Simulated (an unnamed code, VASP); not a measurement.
# SrO: VASP beside the unnamed code, part 2 of 2

Aim: how closely do two programs agree when they are given the same cell, functional and k mesh? The cell is taken from a series of runs on this material, whose earlier steps may have relaxed, scaled, displaced or heated it; both programs get it as it stands.

VASP 6.6.1 and the unnamed code.

So far: Set-up; the unnamed code: relaxation of cell and atoms, PBE; VASP: relaxation of cell and atoms, PBE; Differences; the unnamed code: zone-centre phonons, PBE, pair 2.

## 6. VASP: zone-centre phonons, PBE, pair 2

Level of this step: PBE; plane waves and PAW (Sr_sv, O) (VASP).

The same cell, functional and mesh now go to VASP, with its own data sets.

INCAR

```
SYSTEM = SrO
PREC = Accurate
ENCUT = 600
EDIFF = 1E-08
NELM = 120
ISMEAR = 0
SIGMA = 0.01
LREAL = .FALSE.
ALGO = Normal
GGA = PE
NBANDS = 14
LORBIT = 11
LWAVE = .FALSE.
LCHARG = .FALSE.
ISIF = 2
IBRION = 8
LASPH = .TRUE.
GGA_COMPAT = .FALSE.
EFERMI = MIDGAP
```

POSCAR

```
SrO
1.0
    0.0000000000      2.5975020335      2.5975020335
    2.5975020335      0.0000000000      2.5975020335
    2.5975020335      2.5975020335      0.0000000000
Sr O
1 1
Direct
    0.5000000000      0.5000000000      0.5000000000
    0.0000000000      0.0000000000      0.0000000000
```

KPOINTS

```
Automatic mesh
0
Gamma
8 8 8
0 0 0
```

The projector-augmented-wave data sets are Sr_sv and O (PBE family, release 64).

Command:

```sh
$ mpirun -np 1 vasp_std
```

Numbers of over 12 decimals in the logs are rounded to 6 here.

The program printed:

```text
[... set-up lines as in an earlier step ...]
 entering main loop
       N       E                     dE             d eps       ncg     rms          rms(c)
DAV:   1     0.661089532942E+02    0.66109E+02   -0.85745E+03   812   0.120E+03
DAV:   2    -0.103702619065E+02   -0.76479E+02   -0.70490E+02  1172   0.234E+02
DAV:   3    -0.142118029615E+02   -0.38415E+01   -0.38211E+01  1242   0.442E+01
DAV:   4    -0.142534462032E+02   -0.41643E-01   -0.41628E-01   928   0.375E+00
[...]
DAV:  13    -0.120562899862E+02   -0.65289E-07   -0.26556E-06   908   0.150E-02    0.300E-03
DAV:  14    -0.120562899809E+02    0.52776E-08   -0.23398E-07  1080   0.366E-03    0.226E-03
DAV:  15    -0.120562899739E+02    0.69792E-08   -0.30909E-08   950   0.136E-03
   1 F= -.12056290E+02 E0= -.12056290E+02  d E =0.000000E+00
 Linear response reoptimize wavefunctions to high precision
DAV:   1    -0.120562899618E+02    0.12182E-07   -0.17975E-09   864   0.480E-04
DAV:   2    -0.120562899618E+02   -0.27285E-11   -0.25196E-10   448   0.129E-04
 Linear response DOF=           2
 Linear response progress:
[...]
RMM:  16    -0.279700264484E+00    0.68544E-08    0.14090E-07  3294   0.149E-05    0.990E-07
RMM:  17    -0.279700264370E+00    0.11442E-09    0.10848E-07  2611   0.984E-06    0.142E-06
RMM:  18    -0.279700264519E+00   -0.14934E-09    0.86636E-08  2278   0.696E-06    0.220E-06
 first order change of Fermi-energy  -0.41991E-03
 force on displaced ion       1 direction 1 :  -1.902   0.000   0.000
 Linear response progress:
  Degree of freedom:   2/  2
       N       E                     dE             d eps       ncg     rms          rms(c)
RMM:   1    -0.370689551105E+00   -0.37069E+00    0.24806E-01  3132   0.354E+00
RMM:   2    -0.363153416153E+00    0.75361E-02   -0.69871E-03  2641   0.492E-01    0.245E-01
RMM:   3    -0.364491799375E+00   -0.13384E-02   -0.10724E-03  2794   0.149E-01    0.149E-01
RMM:   4    -0.366440929368E+00   -0.19491E-02   -0.56949E-04  2716   0.137E-01    0.218E-02
[...]
RMM:  11    -0.366368468251E+00   -0.32512E-06    0.76901E-08  3687   0.128E-04    0.250E-05
RMM:  12    -0.366368427856E+00    0.40396E-07    0.22749E-10  3791   0.522E-05    0.649E-06
RMM:  13    -0.366368429926E+00   -0.20708E-08    0.30346E-08  3738   0.201E-05    0.515E-06
 first order change of Fermi-energy  -0.57032E-04
 force on displaced ion       2 direction 1 :  -1.912   0.000   0.000
 Linear response finished
```

Hardware: 1 MPI rank of Intel Xeon Platinum 8375C at 2.90GHz (Ice Lake), shared host.

From OUTCAR (step 6):

```text
  Total        0.0920104      0.0920104      0.0920104     -0.0000000      0.0000000     -0.0000000
  in kB        4.2058096      4.2058096      4.2058096     -0.0000000      0.0000000     -0.0000000
  external PRESSURE =       4.2058096 kB  Pullay stress =       0.0000000 kB

 POSITION                                       TOTAL-FORCE (eV/Angst)
 -----------------------------------------------------------------------------------
      2.59750      2.59750      2.59750         0.000000      0.000000      0.000000
      0.00000      0.00000      0.00000        -0.000000     -0.000000     -0.000000
 -----------------------------------------------------------------------------------
    total drift:                               -0.000000      0.000000      0.000000

[... 1 part as in an earlier step ...]

[... 1 further part left out ...]
```

## 7. Side by side

Both answers:

| quantity | unnamed code | VASP | difference |
| --- | --- | --- | --- |
| optical mode 1 to 3 (cm⁻¹) | 189.4 | 195.9 | -3.33 % |

Modes are paired by rising frequency, not by their patterns, so a pair may set unlike modes beside each other; they are those without the splitting of longitudinal modes.

## 8. The unnamed code: zone-centre phonons, PBE, pair 3

Second derivatives magnify differences that forces hide, and they need a tight electronic threshold.

The cell is taken from a series of runs on this material, whose earlier steps may have relaxed, scaled, displaced or heated it; both programs get it as it stands.

input.yaml

```yaml
crystal:
  lattice:
    - [0.0, 2.5975020335, 2.5975020335]
    - [2.5975020335, 0.0, 2.5975020335]
    - [2.5975020335, 2.5975020335, 0.0]
  atoms:
    - { symbol: Sr, position: [0.5, 0.5, 0.5] }
    - { symbol: O, position: [0.0, 0.0, 0.0] }
kpoints:
  mp_grid: { grid: [8, 8, 8] }
hamiltonian:
  xc: pbe
scf:
  occupations: { method: fixed }
output:
  eigenvalues: true
phonons:
  method: dfpt
  dielectric: true
  rigid_motions: translations
basis:
  ecutwfc: 340
```

Command:

```sh
$ dft run input.yaml --threads 4 --pin off --max-ram 7168MiB --backend cpu --events-out ev --progress --plain --runs-dir out
```

The program printed:

```text
Warning: basis.ecutwfc = 340 eV is below the records' recommended 420 eV, and the density's cutoff is lower with it unless basis.ecutrho_ratio is high enough to keep the records' density cutoff: compare with a run at a higher cutoff
[...]
Crystal: 2 atoms, lattice volume = 35.051 Å³
Basis set: ecut = 340 eV, 531 PW (Γ), exchange–correlation on 48×48×48 points (8 copies of the dense FFT grid, shifted against one another)
[...]
optical modes at Γ + LO–TO along q̂ = [1.0000, 0.0000, 0.0000]:
      ω (cm⁻¹)  modes    IR ((D/Å)²/amu)
[...]
optical modes at Γ + LO–TO along q̂ = [0.0000, 1.0000, 0.0000]:
      ω (cm⁻¹)  modes    IR ((D/Å)²/amu)
        184.37      2            20.2404
        443.43      1            10.1202
  optical modes at Γ + LO–TO along q̂ = [0.0000, 0.0000, 1.0000]:
      ω (cm⁻¹)  modes    IR ((D/Å)²/amu)
        184.37      2            20.2404
        443.43      1            10.1202
[key lines of the parts left out:]
SCF converged after 7 iterations
Free energy (F): -4114.505230 eV
Fermi energy:    7.593591 eV
```

Elapsed: 6.3 s, on 4 threads of Arm Neoverse V2, shared host; peak memory 0.39 GiB.

## 9. VASP: zone-centre phonons, PBE, pair 3

The same cell, functional and mesh now go to VASP, with its own data sets.

Edit INCAR of step 6 so:

```diff
@@ -16,2 +16,3 @@
 IBRION = 8
+LEPSILON = .TRUE.
 LASPH = .TRUE.
```

POSCAR is that of step 6.

KPOINTS is that of step 6.

Command:

```sh
$ mpirun -np 1 vasp_std
```

The program printed:

```text
[... set-up lines as in an earlier step ...]
 entering main loop
       N       E                     dE             d eps       ncg     rms          rms(c)
[... 15 cycles as in an earlier step ...]
   1 F= -.12056290E+02 E0= -.12056290E+02  d E =0.000000E+00
 Linear response reoptimize wavefunctions to high precision
[... 2 cycles as in an earlier step ...]
 Linear response G [H, r] |phi>, progress :
  Direction:   1
       N       E                     dE             d eps       ncg     rms
RMM:   1    -0.562965970062E+02   -0.56297E+02    0.45186E+02  1495   0.106E+02
RMM:   2    -0.588633777493E+02   -0.25668E+01   -0.80776E+00  1403   0.178E+01
RMM:   3    -0.593909254275E+02   -0.52755E+00   -0.26896E+00  1750   0.584E+00
RMM:   4    -0.594672042116E+02   -0.76279E-01   -0.48281E-01  1852   0.234E+00
[...]
RMM:  27    -0.594916287557E+02    0.38513E-07    0.10866E-05   507   0.441E-05
RMM:  28    -0.594916287286E+02    0.27083E-07    0.76443E-06   497   0.432E-05
RMM:  29    -0.594916286891E+02    0.39527E-07    0.31650E-08   460   0.429E-05
[...]
first order change of Fermi-energy  -0.41997E-03
 force on displaced ion       1 direction 1 :  -1.902   0.000   0.000
 Born effective charge ion    1 direction 1 :   2.441   0.000   0.000
 Linear response progress:
  Degree of freedom:   2/  2
       N       E                     dE             d eps       ncg     rms          rms(c)
[... 3 cycles as in an earlier step ...]
RMM:   4    -0.366440929397E+00   -0.19491E-02   -0.56949E-04  2716   0.137E-01    0.218E-02
RMM:   5    -0.366357909101E+00    0.83020E-04   -0.10768E-04  3150   0.374E-02    0.100E-02
RMM:   6    -0.366376657338E+00   -0.18748E-04   -0.14198E-05  3356   0.136E-02    0.525E-03
RMM:   7    -0.366363944604E+00    0.12713E-04   -0.22786E-06  3296   0.611E-03    0.713E-04
[...]
RMM:  11    -0.366368478293E+00   -0.33941E-06    0.26811E-08  3683   0.130E-04    0.239E-05
RMM:  12    -0.366368428923E+00    0.49370E-07   -0.22468E-08  3792   0.521E-05    0.615E-06
RMM:  13    -0.366368429925E+00   -0.10025E-08   -0.16010E-08  3751   0.203E-05    0.474E-06
 first order change of Fermi-energy  -0.56391E-04
 force on displaced ion       2 direction 1 :  -1.912   0.000   0.000
 Born effective charge ion    2 direction 1 :  -2.441   0.000   0.000
 Born effective charges drift removed
 Linear response finished
```

From OUTCAR (step 9):

```text
 MACROSCOPIC STATIC DIELECTRIC TENSOR (including local field effects in DFT)
 ------------------------------------------------------
           3.806349    -0.000000    -0.000000
           0.000000     3.806349    -0.000000
           0.000000     0.000000     3.806349
 ------------------------------------------------------

 MACROSCOPIC STATIC DIELECTRIC TENSOR IONIC CONTRIBUTION
 ------------------------------------------------------
          16.130189    -0.000000     0.000000
          -0.000000    16.130189     0.000000
           0.000000     0.000000    16.130189
 ------------------------------------------------------

[... 4 parts as in an earlier step ...]
```

## 10. Side by side

What differs besides the data sets and the points named for the pairs above, as far as they apply: VASP's response is taken on the typed mesh, the unnamed code refines its own for the field response alone; the cutoff is 340 eV in the unnamed code and 600 eV in VASP; the unnamed code's log warns that its cutoff lies below the recommended one. Total energies have different zeros and are not compared.

Both answers:

| quantity | unnamed code | VASP | difference |
| --- | --- | --- | --- |
| ε∞ xx | 3.79 | 3.81 | -0.52 % |
| ε∞ yy | 3.79 | 3.81 | -0.52 % |
| ε∞ zz | 3.79 | 3.81 | -0.52 % |
| Born charge of Sr1 (mean of the diagonal) (e) | 2.44 | 2.44 | 0.00 |
| Born charge of O2 (mean of the diagonal) (e) | -2.44 | -2.44 | 0.00 |
| optical mode 1 to 3 (cm⁻¹) | 184.4 | 195.9 | -5.91 % |

Modes are paired by rising frequency, not by their patterns, so a pair may set unlike modes beside each other; they are those without the splitting of longitudinal modes.

## 11. Summary of results

| Quantity | Value |
| --- | --- |
| difference in volume (relaxation of cell and atoms, PBE) | -0.49 % |
| r.m.s. difference of the optical zone-centre modes, each program's sorted by frequency (zone-centre phonons, PBE, pair 2) | 6.5 cm⁻¹ |
| difference in optical mode 1 to 3 (zone-centre phonons, PBE, pair 2) | -3.3 % |
| r.m.s. difference of the optical zone-centre modes, each program's sorted by frequency (zone-centre phonons, PBE, pair 3) | 12 cm⁻¹ |
| difference in optical mode 1 to 3 (zone-centre phonons, PBE, pair 3) | -5.9 % |

The difference in volume is -0.49 % (relaxation of cell and atoms, PBE), within the 1.2 % picked in this series as the mark of a large difference, as far as the stopping tolerances let one tell. Among the rows given in per cent, the largest difference of the zone-centre phonons, PBE, pair 2 pair is in optical mode 1 to 3, -3.3 %. Among the rows given in per cent, the largest difference of the zone-centre phonons, PBE, pair 3 pair is in optical mode 1 to 3, -5.9 %. Pairs 2 and 3 hold one cell, so they aren't independent. How closely two codes agree says nothing of how well the functional describes the real material.

[Lines on the potential files, build, host, timing and source positions are cut from VASP's logs without a mark.]

[Logs are printed without paths, hosts, clocks, repeated set-up lines and the standing remarks that a program may print on its own settings, such as how far it seeks lower states.]

[Hosts, paths, dates, database ids (printed as entryN), source tags and the programs' standing remarks are cut or masked in the printed files.]

[VASP runs that did not converge can be left out without a line of their own.]
